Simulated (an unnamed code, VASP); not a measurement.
# CoCu2SnSe2S2 (Cu2CoSnS2Se2, stannite): VASP beside the unnamed code, part 2 of 2

Aim: how closely do two programs agree when they are given the same cell, functional and k mesh? The cell is invented: As first built, before any earlier steps moved the atoms or strained the cell (in the runner's words): 1x2x1 conventional cells of the CoCu2SnS4 type (32 atoms: 8 S, 4 Co, 8 Cu, 8 Se, 4 Sn); S/Se share their sites, the best of 600 random draws by like-pair counts in two shells; start lattice by linear mixing of the end members' cells; atoms moved at random by 0.02 A. Start moments point up or down at random, in equal numbers. It may not be a known or stable phase. Of the first pair: The structure shown is the start of the unnamed-code relaxation below; VASP solves that cell, so the two are compared at the walk's first step.

VASP 6.6.1 and the unnamed code.

So far: The structure; the unnamed code: relaxation, PBEsol, DFT+U.

**3. VASP: single point, PBEsol, DFT+U, start cell, pair 1**

Level of this step: PBEsol, DFT+U (Co d 4 eV), spin-polarised from an antiferromagnetic start; plane waves and PAW (S, Co, Cu, Se, Sn_d); invented cell (VASP).

The same cell, functional, mesh and smearing now go to VASP, with its own data sets.

Lines of VASP's logs that name or quote its potential files are left out.

INCAR

```
SYSTEM = CoCu2SnSe2S2
PREC = Accurate
ENCUT = 520
EDIFF = 1E-06
NELM = 200
ISMEAR = -1
SIGMA = 0.03
LREAL = Auto
ALGO = Normal
GGA = PS
NBANDS = 160
ISPIN = 2
MAGMOM = -0.03 0.03 -0.03 -0.03 -0.03 -0.03 -0.03 -0.03 -2.32 2.3 2.32 -2.33 0.02 -0.03 -0.03 0.02 -0.03 0.02 0.02 -0.03 0.03 0.03 0.03 0.03 0.03 0.03 -0.03 0.03 0 0 0 0
LDAU = .TRUE.
LDAUTYPE = 2
LDAUL = -1 2 -1 -1 -1
LDAUU = 0 4 0 0 0
LDAUJ = 0 0 0 0 0
LDAUPRINT = 1
LASPH = .TRUE.
LMAXMIX = 4
LORBIT = 11
LWAVE = .FALSE.
LCHARG = .FALSE.
ISIF = 2
ISYM = 0
GGA_COMPAT = .FALSE.
KPAR = 4
```

POSCAR

```
CoCu2SnSe2S2
1.0
    5.4694400000      0.0071400000     -0.0039600000
    0.0142700000     10.9149300000     -0.0077600000
   -0.0079200000     -0.0077500000     10.7582800000
S Co Cu Se Sn
8 4 8 8 4
Direct
    0.2270821260      0.1113757517      0.1264387542
    0.2710083749      0.3674701009      0.3671520690
    0.7708080092      0.1057767634      0.8709081031
    0.7276886166      0.6390429401      0.3747941697
    0.2717346431      0.8623636538      0.3714969318
    0.7303142060      0.8609376005      0.6307209814
    0.2317777243      0.8872666710      0.8656126285
    0.2717957779      0.6432659881      0.6250132972
    0.0126097216      0.0004411715      0.9942438157
    0.4867884468      0.2556634771      0.4935000419
    0.9981776991      0.4994693932      0.0000584356
    0.5029228778      0.7535993809      0.5000464299
    0.0321916208      0.2458197791      0.2497457810
    0.4685194101      0.9986230996      0.2511558216
    0.5172287636      0.9897502000      0.7544727119
    0.9831557017      0.2369730601      0.7566574032
    0.9947058694      0.7510129453      0.2652809646
    0.5061627498      0.5033243413      0.2663167534
    0.4825680217      0.5104099673      0.7399483701
    0.0168675802      0.7584136738      0.7422703337
    0.7276866254      0.1361092652      0.3637140739
    0.7747768578      0.3851821990      0.1378898049
    0.7242844938      0.3631111883      0.6328507819
    0.2256832253      0.3840412084      0.8637787700
    0.2779871388      0.1321058922      0.6337282512
    0.2267543700      0.6146395715      0.1376676895
    0.7747162850      0.8902497498      0.1348613547
    0.7754748780      0.6175433337      0.8618257767
    0.5046841223      0.2425299084      0.0000539660
    0.9967381703      0.9926644626      0.5006237205
    0.4945730405      0.7545815236      0.9981627232
    0.0057888635      0.5038168052      0.4989024772
```

KPOINTS

```
Points of the shifted mesh
12
Reciprocal
 0.0000000000  0.2500000000  0.2500000000 1
 0.0000000000  0.2500000000  0.7500000000 1
 0.0000000000  0.7500000000  0.2500000000 1
 0.0000000000  0.7500000000  0.7500000000 1
 0.3333333333  0.2500000000  0.2500000000 1
 0.3333333333  0.2500000000  0.7500000000 1
 0.3333333333  0.7500000000  0.2500000000 1
 0.3333333333  0.7500000000  0.7500000000 1
 0.6666666667  0.2500000000  0.2500000000 1
 0.6666666667  0.2500000000  0.7500000000 1
 0.6666666667  0.7500000000  0.2500000000 1
 0.6666666667  0.7500000000  0.7500000000 1
```

PAW data sets: S, Co, Cu, Se and Sn_d (PBE family, release 64).

Started as:

```sh
$ mpirun -np 4 vasp_std
```

Numbers of over 12 decimals in the logs are rounded to 6 here.

The program printed:

```text
[banner, memory and clock lines left out]
running    4 mpi-ranks, on    1 nodes
[...]
|                                                                             |
|               ----> ADVICE to this user running VASP <----                  |
|                                                                             |
|     You enforced a specific xc type in the INCAR file but a different       |
|     [... a line on the potential file left out ...]
|     I HOPE YOU KNOW WHAT YOU ARE DOING!                                     |
|                                                                             |

 LDA part: xc-table for (Slater+PW92), standard interpolation
 POSCAR, INCAR and KPOINTS ok, starting setup
[...]
entering main loop
       N       E                     dE             d eps       ncg     rms          rms(c)
DAV:   1     0.343634556714E+04    0.34363E+04   -0.11143E+05  7696   0.212E+03
DAV:   2     0.665838984137E+03   -0.27705E+04   -0.26960E+04  7680   0.611E+02
DAV:   3    -0.373302601259E+02   -0.70317E+03   -0.66539E+03  8104   0.283E+02
DAV:   4    -0.151055188436E+03   -0.11372E+03   -0.10799E+03 11352   0.110E+02
[...]
DAV:  29    -0.147879984884E+03   -0.23306E-05   -0.22585E-06  5048   0.127E-02    0.284E-03
DAV:  30    -0.147879986411E+03   -0.15268E-05   -0.51064E-06  7536   0.128E-02    0.260E-03
DAV:  31    -0.147879987080E+03   -0.66970E-06   -0.10781E-06  4920   0.864E-03
   1 F= -.14787999E+03 E0= -.14787992E+03  d E =-.130340E-03  mag=    -0.0003
```

Parts of OUTCAR (step 3):

```text
  Total        6.2991878      6.3595207     10.0190961     -0.2225576      0.0240671      0.2458287
  in kB       15.7141057     15.8646138     24.9938788     -0.5551975      0.0600384      0.6132502
  external PRESSURE =      18.8575328 kB  Pullay stress =       0.0000000 kB

 POSITION                                       TOTAL-FORCE (eV/Angst)
 -----------------------------------------------------------------------------------
      1.24260      1.21630      1.35850         0.504846      0.493889      0.329266
      1.48460      4.01000      3.94600        -0.526928      0.563052     -0.340816
      4.21050      1.15330      9.36560        -0.547519      0.507073     -0.325307
      3.98620      6.97740      4.02430         0.522437     -0.522530     -0.313777
      1.49560      9.41170      3.98890        -0.491041      0.488157     -0.299585
      4.00170      9.39740      6.77590         0.489170      0.483607      0.290759
      1.27350      9.67940      9.30470         0.484408     -0.500669     -0.312466
      1.49080      7.01830      6.71800        -0.530726     -0.522299      0.295304
      0.06110     -0.00280     10.69630        -0.024627     -0.023768      0.060672
      2.66220      2.79020      5.30530         0.039589     -0.118112      0.076490
      5.46660      5.45880     -0.00720        -0.013116      0.065841      0.002653
      2.75750      8.22520      5.37180         0.003582     -0.005832     -0.002933
      0.17760      2.68140      2.68480        -0.008220      0.013847      0.002799
      2.57480     10.90130      2.69240        -0.000702     -0.015858     -0.006330
[...]
-----------------------------------------------------------------------------------
    total drift:                                0.003027      0.029507      0.001163

  FREE ENERGIE OF THE ION-ELECTRON SYSTEM (eV)
  ---------------------------------------------------
  free  energy   TOTEN  =      -147.8799870803 eV

  energy  without entropy=     -147.8798567404  energy(sigma->0) =     -147.87992191

 magnetization (x)
# of ion       s       p       d       tot
------------------------------------------
    1       -0.004  -0.031   0.000  -0.035
    2        0.004   0.030   0.000   0.033
    3       -0.004  -0.028   0.000  -0.032
    4       -0.004  -0.029   0.000  -0.033
    5       -0.004  -0.025   0.000  -0.029
    6       -0.004  -0.027   0.000  -0.031
    7       -0.003  -0.025   0.000  -0.028
    8       -0.004  -0.031   0.000  -0.035
    9       -0.015  -0.053  -2.245  -2.313
   10        0.016   0.052   2.230   2.298
   11        0.016   0.053   2.229   2.297
   12       -0.014  -0.053  -2.253  -2.320
   13        0.001   0.002   0.023   0.026
[...]
--------------------------------------------------
tot          0.006   0.007  -0.052  -0.039

[... 2 further parts left out ...]
```

The run ends at a pressure of 1.89 GPa, with forces up to 0.84 eV/Å.

**4. Side by side**

Known differences besides the potentials themselves: VASP starts from the moments at which the unnamed code ended; U acts on the PAW sphere in VASP and on atomic orbitals in the unnamed code, so only states and trends compare; the data sets hold 452 valence electrons in the unnamed code (on its default PAW (the set named soft_2) files) and 276 in VASP; the cutoff is 420 eV in the unnamed code and 520 eV in VASP (PREC = Accurate, projectors in real space); the unnamed code makes its cores anew for this functional, VASP keeps those of its PBE data sets. Total energies have different zeros and are not compared.

Forces on 7 of the 32 atoms, those with the largest forces and the largest differences (eV/Å; atoms numbered as in POSCAR):

| atom | unnamed code x, y, z | VASP x, y, z |
| --- | --- | --- |
| S1 | 0.543, 0.527, 0.415 | 0.505, 0.494, 0.329 |
| S2 | -0.562, 0.597, -0.426 | -0.527, 0.563, -0.341 |
| S3 | -0.586, 0.547, -0.408 | -0.548, 0.507, -0.325 |
| S4 | 0.555, -0.552, -0.392 | 0.522, -0.523, -0.314 |
| S5 | -0.522, 0.522, -0.374 | -0.491, 0.488, -0.300 |
| S7 | 0.515, -0.535, -0.390 | 0.484, -0.501, -0.312 |
| S8 | -0.565, -0.558, 0.379 | -0.531, -0.522, 0.295 |

The forces differ by 34 meV/Å r.m.s., which is 11.0 % of the r.m.s. force of 0.307 eV/Å (both taken over all components). Moments aren't recorded for both runs of this pair, so they may hold unlike magnetic states.

**5. The unnamed code: relaxation, PBEsol, DFT+U**

This run makes the geometry at which the two programs are then compared. The cell compared in this pair holds 660.77 Å³, against 642.25 Å³ for the pair before.

The structure compared here is the end of the unnamed-code relaxation.

This is the run of step 2 again, met here at its other cell.

**6. VASP: single point, PBEsol, DFT+U, relaxed cell, pair 2**

The same cell, functional, mesh and smearing now go to VASP, with its own data sets.

INCAR, as its differences from that of step 3:

```diff
@@ -2,3 +2,3 @@
 PREC = Accurate
-ENCUT = 520
+ENCUT = 600
 EDIFF = 1E-06
```

POSCAR

```
CoCu2SnSe2S2
1.0
    5.4977100000      0.0065490000     -0.0009610000
    0.0130610000     10.9911040000     -0.0069810000
   -0.0019350000     -0.0069180000     10.9352180000
S Co Cu Se Sn
8 4 8 8 4
Direct
    0.2375200000      0.1171700000      0.1296400000
    0.2628200000      0.3730300000      0.3663400000
    0.7587200000      0.1117100000      0.8680300000
    0.7390000000      0.6332300000      0.3710400000
    0.2611100000      0.8676500000      0.3699300000
    0.7400100000      0.8658700000      0.6323500000
    0.2410400000      0.8819700000      0.8643200000
    0.2598800000      0.6369400000      0.6275800000
    0.0103500000      0.0018400000      0.9948700000
    0.4896800000      0.2537400000      0.4943200000
    0.9979400000      0.5003100000      0.9999600000
    0.5024900000      0.7518200000      0.4999000000
    0.0342700000      0.2479200000      0.2509300000
    0.4676300000      0.9984500000      0.2508900000
    0.5168400000      0.9888600000      0.7547000000
    0.9824700000      0.2379100000      0.7560500000
    0.9959400000      0.7516700000      0.2648100000
    0.5060600000      0.5025600000      0.2648400000
    0.4815500000      0.5095800000      0.7407100000
    0.0172800000      0.7590900000      0.7421900000
    0.7382600000      0.1307000000      0.3607700000
    0.7660400000      0.3796100000      0.1397400000
    0.7344700000      0.3687300000      0.6345600000
    0.2355300000      0.3784500000      0.8622600000
    0.2680500000      0.1268400000      0.6363900000
    0.2364400000      0.6197000000      0.1394000000
    0.7643500000      0.8853800000      0.1367100000
    0.7658900000      0.6222700000      0.8589000000
    0.5047100000      0.2432700000      0.0005100000
    0.9961300000      0.9939300000      0.5008200000
    0.4961600000      0.7537100000      0.9979900000
    0.0046000000      0.5036500000      0.4984300000
```

KPOINTS is that of step 3.

Started as:

```sh
$ mpirun -np 4 vasp_std
```

The program printed:

```text
[banner, memory and clock lines left out]
running    4 mpi-ranks, on    1 nodes
[...]
[... a notice as in an earlier step ...]

 LDA part: xc-table for (Slater+PW92), standard interpolation
 POSCAR, INCAR and KPOINTS ok, starting setup
[...]
entering main loop
       N       E                     dE             d eps       ncg     rms          rms(c)
DAV:   1     0.359065018140E+04    0.35907E+04   -0.12115E+05  7720   0.232E+03
DAV:   2     0.725693820884E+03   -0.28650E+04   -0.27901E+04  7680   0.655E+02
DAV:   3    -0.204485479386E+02   -0.74614E+03   -0.70521E+03  7984   0.299E+02
DAV:   4    -0.148611864444E+03   -0.12816E+03   -0.12156E+03 11504   0.117E+02
[...]
DAV:  30    -0.148491480595E+03   -0.15083E-05   -0.24805E-06  6072   0.107E-02    0.219E-03
DAV:  31    -0.148491481817E+03   -0.12219E-05   -0.28122E-06  5880   0.100E-02    0.186E-03
DAV:  32    -0.148491482330E+03   -0.51295E-06   -0.21887E-06  5928   0.897E-03
   1 F= -.14849148E+03 E0= -.14849148E+03  d E =-.689767E-05  mag=     0.0000
```

From OUTCAR (step 6):

```text
  Total        0.5419038      0.5059800      0.3711754      0.0731146      0.0359486      0.0068354
  in kB        1.3139625      1.2268576      0.8999947      0.1772822      0.0871650      0.0165739
  external PRESSURE =       1.1469383 kB  Pullay stress =       0.0000000 kB

 POSITION                                       TOTAL-FORCE (eV/Angst)
 -----------------------------------------------------------------------------------
      1.30710      1.28849      1.41660        -0.019118     -0.013145     -0.064596
      1.44907      4.09920      4.00315         0.010526     -0.002870      0.063977
      4.17100      1.22678      9.49059         0.017640     -0.013394      0.060133
      4.07036      6.96217      4.05227        -0.013874      0.004995      0.058517
      1.44612      9.53558      4.03896         0.014716     -0.012113      0.061966
      4.07845      9.51734      6.90813        -0.014782     -0.010478     -0.061869
      1.33501      9.68942      9.44514        -0.012563      0.010427      0.063991
      1.43585      6.99803      6.85803         0.015246      0.009398     -0.064792
      0.05500      0.01341     10.87910         0.009363      0.017480     -0.009278
      2.69448      2.78867      5.40326        -0.009325      0.018460     -0.009846
      5.49098      5.49858     10.93033        -0.002505     -0.009238      0.000949
      2.77140      8.26316      5.46078        -0.000980     -0.008084      0.001283
      0.19116      2.72340      2.74221        -0.001398     -0.000932      0.002091
      2.58345     10.97539      2.73612         0.002273      0.002685      0.000599
[...]
-----------------------------------------------------------------------------------
    total drift:                               -0.014115      0.014235      0.001603

  FREE ENERGIE OF THE ION-ELECTRON SYSTEM (eV)
  ---------------------------------------------------
  free  energy   TOTEN  =      -148.4914823297 eV

  energy  without entropy=     -148.4914754321  energy(sigma->0) =     -148.49147888

 magnetization (x)
# of ion       s       p       d       tot
------------------------------------------
    1       -0.003  -0.026   0.000  -0.030
    2        0.003   0.025   0.000   0.028
    3       -0.003  -0.026   0.000  -0.029
    4       -0.003  -0.026   0.000  -0.029
    5       -0.003  -0.023   0.000  -0.026
    6       -0.003  -0.024   0.000  -0.027
    7       -0.003  -0.022   0.000  -0.025
    8       -0.003  -0.027   0.000  -0.031
    9       -0.017  -0.043  -2.391  -2.451
   10        0.018   0.043   2.373   2.434
   11        0.018   0.044   2.369   2.431
   12       -0.017  -0.042  -2.399  -2.459
   13        0.000   0.001   0.021   0.023
[...]
--------------------------------------------------
tot          0.006   0.014  -0.062  -0.043

[... 1 part as in an earlier step ...]

[... 1 further part left out ...]
```

The run ends at a pressure of 0.11 GPa, with forces up to 0.069 eV/Å.

**7. Side by side**

What differs besides the data sets and the points named for the pairs above, as far as they apply: the data sets hold 452 valence electrons in the unnamed code (on its default PAW (the set named soft_2) files) and 276 in VASP; the cutoff is 420 eV in the unnamed code and 600 eV in VASP (PREC = Accurate, projectors in real space); site moments are counted in spheres of each program's own size. Total energies have different zeros and are not compared.

Compared:

| quantity | unnamed code | VASP | difference |
| --- | --- | --- | --- |
| pressure (GPa) | 0.02 | 0.11 | -0.10 |
| moment on Co12 (μB) | -2.33 | -2.46 | +0.13 |
| moment on Co9 (μB) | -2.32 | -2.45 | +0.13 |
| moment on Co10 (μB) | 2.30 | 2.43 | -0.14 |
| moment on Co11 (μB) | 2.32 | 2.43 | -0.11 |

Forces on 7 of the 32 atoms, those with the largest forces and the largest differences (eV/Å; atoms numbered as in POSCAR):

| atom | unnamed code x, y, z | VASP x, y, z |
| --- | --- | --- |
| S1 | -0.004, 0.001, -0.001 | -0.019, -0.013, -0.065 |
| S2 | 0.000, 0.003, 0.000 | 0.011, -0.003, 0.064 |
| S3 | 0.005, 0.003, -0.001 | 0.018, -0.013, 0.060 |
| S5 | 0.003, 0.001, 0.004 | 0.015, -0.012, 0.062 |
| S6 | -0.003, 0.001, -0.004 | -0.015, -0.010, -0.062 |
| S7 | -0.002, -0.001, 0.005 | -0.013, 0.010, 0.064 |
| S8 | 0.005, -0.003, 0.000 | 0.015, 0.009, -0.065 |

The forces differ by 22 meV/Å r.m.s., where the r.m.s. force is 0.003 eV/Å in the unnamed code and 0.023 eV/Å in VASP: the atoms lie near their places of rest in the unnamed code, so a percentage would say little (all taken over all components).

**8. Outcome**

- r.m.s. force difference (single point, PBEsol, DFT+U, start cell, pair 1): 11 % of the r.m.s. force
- difference in moment on Co10 (single point, PBEsol, DFT+U, relaxed cell, pair 2): -0.14 μB
- r.m.s. force difference (single point, PBEsol, DFT+U, relaxed cell, pair 2): 22 meV/Å

**Reading.** The r.m.s. force difference is 11 % of the r.m.s. force (single point, PBEsol, DFT+U, start cell, pair 1). The data sets hold unlike numbers of valence electrons (452 in the unnamed code and 276 in VASP), so part of the differences may come from the potentials. What causes the difference of the single point, PBEsol, DFT+U, start cell, pair 1 pair stays open here. By the marks of this series, far apart in the single point, PBEsol, DFT+U, relaxed cell, pair 2 pair: the r.m.s. force difference, 22 meV/Å. What causes the difference of the single point, PBEsol, DFT+U, relaxed cell, pair 2 pair stays open here. How closely two codes agree says nothing of how well the functional describes the real material.

[Lines on the potential files, build, host, timing and source positions are cut from VASP's logs without a mark.]

[Logs are printed without paths, hosts, clocks, repeated set-up lines and the standing remarks that a program may print on its own settings, such as how far it seeks lower states.]

[Hosts, paths, dates, database ids (printed as entryN), source tags and the programs' standing remarks are cut or masked in the printed files.]

[VASP runs that did not converge can be left out without a line of their own.]
